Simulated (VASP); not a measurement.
# MnRh (Pm-3m) in VASP: further runs, part 2 of 2

VASP 6.6.1. The steps go on from the part before.

### Step 4. Single point, PBEsol, collinear spin, typed start (volume 14.998 Å^3 an atom, total moment held at 1.800 muB a cell)

INCAR

```
PREC = Accurate
ENCUT = 520
EDIFF = 1E-6
ISMEAR = 0
SIGMA = 0.15
LREAL = False
LASPH = True
NELM = 150
ALGO = Normal
ISIF = 2
LWAVE = False
LCHARG = False
ISPIN = 2
MAGMOM = 1.4 0.4
LORBIT = 11
NUPDOWN = 1.8
LMAXMIX = 4
GGA = PS
NBANDS = 25
```

KPOINTS

```
Automatic mesh
0
Gamma
  16 16 16
```

POSCAR

```
MnRh
1.0
    3.1070944006      0.0000000000      0.0000000000
    0.0000000000      3.1070944006      0.0000000000
    0.0000000000      0.0000000000      3.1070944006
Mn Rh
1 1
Direct
    0.0000000000      0.0000000000      0.0000000000
    0.5000000000      0.5000000000      0.5000000000
```

Potentials or basis: VASP PAW PBE potentials, release 64 (Mn_pv, Rh_pv).

Command:

```
$ cat potpaw_PBE.64/Mn_pv/POTCAR potpaw_PBE.64/Rh_pv/POTCAR > POTCAR
$ mpirun -np 1 vasp_std > vasp.out
```

OUTCAR:

```text
PREC = Accurate
   ENCUT = 520
   EDIFF = 1E-6
   ISMEAR = 0
   LREAL = False
   LASPH = True
   NELM = 150
   ISIF = 2
   ISPIN = 2
   LORBIT = 11
   NUPDOWN = 1.8
   GGA = PS

 ion  position               nearest neighbor table
   1  0.000  0.000  0.000-   2 2.69   2 2.69   2 2.69   2 2.69   2 2.69   2 2.69   2 2.69   2 2.69

   2  0.500  0.500  0.500-   1 2.69   1 2.69   1 2.69   1 2.69   1 2.69   1 2.69   1 2.69   1 2.69

  LATTYP: Found a simple cubic cell.
 ALAT       =     3.1070944006

  Lattice vectors:

 A1 = (   3.1070944006,   0.0000000000,   0.0000000000)
 A2 = (   0.0000000000,   3.1070944006,   0.0000000000)
 A3 = (   0.0000000000,   0.0000000000,   3.1070944006)

Analysis of symmetry for initial positions (statically):
=====================================================================
 Subroutine PRICEL returns:
 Original cell was already a primitive cell.

 Routine SETGRP: Setting up the symmetry group for a
 simple cubic supercell.

 Subroutine GETGRP returns: Found 48 space group operations
[... 862 lines left out ...]
 [... further k-points ...]

 spin component 2

 k-point     1 :       0.0000    0.0000    0.0000
  band No.  band energies     occupation
      1     -38.1257      1.00000
      2     -38.1257      1.00000
      3     -38.1257      1.00000
      4     -37.8388      1.00000
      5     -37.8388      1.00000
      6     -37.8388      1.00000
[... 661 lines left out ...]
     24      25.7937      0.00000
     25      27.2764      0.00000

 [... further k-points ...]
[... 5 lines left out ...]
  --------------------------------------------------------------------------------------
  -------------------------------------------------------------------------------------
  Total       -4.8420312     -4.8420312     -4.8420312     -0.0000000      0.0000000      0.0000000
  in kB     -258.6275733   -258.6275733   -258.6275733     -0.0000000      0.0000000      0.0000000
  external PRESSURE =    -258.6275733 kB  Pullay stress =       0.0000000 kB

 VOLUME and BASIS-vectors are now :
 -----------------------------------------------------------------------------
  energy-cutoff  :      520.00
  volume of cell :       30.00
      direct lattice vectors                 reciprocal lattice vectors
     3.107094401  0.000000000  0.000000000     0.321844100  0.000000000  0.000000000
     0.000000000  3.107094401  0.000000000     0.000000000  0.321844100  0.000000000
     0.000000000  0.000000000  3.107094401     0.000000000  0.000000000  0.321844100

 POSITION                                       TOTAL-FORCE (eV/Angst)
 -----------------------------------------------------------------------------------
      0.00000      0.00000      0.00000         0.000000      0.000000      0.000000
      1.55355      1.55355      1.55355         0.000000      0.000000      0.000000
 -----------------------------------------------------------------------------------
    total drift:                                0.000000      0.000000     -0.000000

  FREE ENERGIE OF THE ION-ELECTRON SYSTEM (eV)
  ---------------------------------------------------
  free  energy   TOTEN  =       -16.8977973916 eV

  energy  without entropy=      -16.8455641596  energy(sigma->0) =      -16.87168078

 total charge

# of ion       s       p       d       tot
------------------------------------------
    1        0.320   6.236   4.959  11.516
    2        0.378   6.238   7.029  13.645
--------------------------------------------------
tot          0.698  12.474  11.989  25.161

 magnetization (x)

# of ion       s       p       d       tot
------------------------------------------
    1        0.008   0.004   2.313   2.325
    2       -0.031  -0.028  -0.492  -0.551
--------------------------------------------------
tot         -0.023  -0.024   1.821   1.774
```

OSZICAR:

```text
N       E                     dE             d eps       ncg     rms          rms(c)
DAV:   1     0.293282493444E+03    0.29328E+03   -0.15930E+04 16796   0.133E+03
DAV:   2    -0.992113720182E+01   -0.30320E+03   -0.28964E+03 17157   0.405E+02
DAV:   3    -0.197361156452E+02   -0.98150E+01   -0.96974E+01 18081   0.819E+01
DAV:   4    -0.198291846046E+02   -0.93069E-01   -0.93043E-01 18629   0.795E+00
DAV:   5    -0.198307758323E+02   -0.15912E-02   -0.15911E-02 18830   0.107E+00    0.183E+01
DAV:   6    -0.397519511150E+02   -0.19921E+02   -0.16092E+02 16918   0.962E+01    0.541E+01
DAV:   7    -0.166353490577E+02    0.23117E+02   -0.74008E+01 17919   0.542E+01    0.430E+00
DAV:   8    -0.167718051389E+02   -0.13646E+00   -0.90148E-01 17397   0.559E+00    0.238E+00
DAV:   9    -0.168693730381E+02   -0.97568E-01   -0.45000E-01 18295   0.331E+00    0.135E+00
DAV:  10    -0.168921797999E+02   -0.22807E-01   -0.56041E-02 18333   0.153E+00    0.693E-01
DAV:  11    -0.168967596862E+02   -0.45799E-02   -0.54984E-02 18932   0.157E+00    0.375E-01
DAV:  12    -0.168977356852E+02   -0.97600E-03   -0.41736E-03 18732   0.576E-01    0.117E-01
DAV:  13    -0.168977848264E+02   -0.49141E-04   -0.14571E-04 18805   0.101E-01    0.708E-02
DAV:  14    -0.168977890289E+02   -0.42025E-05   -0.37742E-05 18073   0.570E-02    0.361E-02
DAV:  15    -0.168977971569E+02   -0.81281E-05   -0.37616E-05 17292   0.543E-02    0.508E-03
DAV:  16    -0.168977973916E+02   -0.23471E-06   -0.10892E-06  9695   0.869E-03
   1 F= -.16897797E+02 E0= -.16871681E+02  d E =-.522332E-01  mag=     1.8000
```

Run time: 1.9 min. Hardware: 1 thread of Intel Xeon 6975P-C, shared host; peak memory 0.3 GiB.

Results:

* Free energy: -16.8978 eV
* Pressure: -25.9 GPa
* Net moment: 1.80 μB per cell
* Site moments: Mn +2.33; Rh -0.55 μB
* Valence electrons inside the program's atomic spheres: Mn 11.52; Rh 13.64

Caveat: the PAW data sets were made with another functional, which shifts forces and pressure a little; the total moment is fixed, so each spin has its own Fermi level.

### Step 5. Single point, PBEsol, collinear spin, typed start (volume 10.832 Å^3 an atom, total moment held at 0.450 muB a cell)

INCAR

```
ALGO = Normal
EDIFF = 1E-6
ENCUT = 520
GGA = PS
ISIF = 2
ISMEAR = 0
ISPIN = 2
LASPH = True
LCHARG = False
LMAXMIX = 4
LORBIT = 11
LREAL = False
LWAVE = False
MAGMOM = 0.35 0.1
NBANDS = 25
NELM = 150
NUPDOWN = 0.45
PREC = Accurate
SIGMA = 0.15
```

KPOINTS

```
k-points
0
Gamma
  16 16 16
```

POSCAR

```
MnRh
1.0
    2.7877011592      0.0000000000      0.0000000000
    0.0000000000      2.7877011592      0.0000000000
    0.0000000000      0.0000000000      2.7877011592
Mn Rh
1 1
Direct
    0.0000000000      0.0000000000      0.0000000000
    0.5000000000      0.5000000000      0.5000000000
```

Command:

```
$ cat potpaw_PBE.64/Mn_pv/POTCAR potpaw_PBE.64/Rh_pv/POTCAR > POTCAR
$ mpirun -np 1 vasp_std > vasp.out
```

It took 5.5 min on 1 thread of AMD EPYC 7R13, shared host; peak memory 0.23 GiB.

It converged, with:

```
Free energy                                           : -16.7195 eV
Pressure                                              : 47.6 GPa
Net moment                                            : 0.45 μB per cell
Site moments                                          : Mn +0.37; Rh +0.07 μB
Valence electrons inside the program's atomic spheres : Mn 12.12; Rh 14.19
```

Caveat: the pressure on the cell as given is tens of GPa; the PAW data sets were made with another functional, which shifts forces and pressure a little; the total moment is fixed, so each spin has its own Fermi level.

### Step 6. Overview

| fixed moment (μB) | cell | pressure (GPa) | moment (μB) |
| --- | --- | --- | --- |
| 3.6 | volume 14.998 Å^3 an atom, total moment held at 3.600 muB a cell | -20.0 | 3.60 |
| 2.7 | volume 14.998 Å^3 an atom, total moment held at 2.700 muB a cell | -22.2 | 2.70 |
| 1.8 | volume 14.998 Å^3 an atom, total moment held at 1.800 muB a cell | -25.9 | 1.80 |
| 0.45 | volume 10.832 Å^3 an atom, total moment held at 0.450 muB a cell | 47.6 | 0.45 |

Alike in all rows: task single point; level PBEsol; potentials or basis VASP PAW PBE potentials, release 64 (Mn_pv, Rh_pv); spin collinear, typed start; k mesh 16 × 16 × 16; cutoff (eV) 520; smearing gaussian 0.15 eV.

Caveats: the PAW data sets were made with another functional, which shifts forces and pressure a little; the total moment is fixed, so each spin has its own Fermi level; the pressure on the cell as given is tens of GPa (some runs).

Total energies depend on the potentials used, so only differences within one code and one set of settings carry meaning.
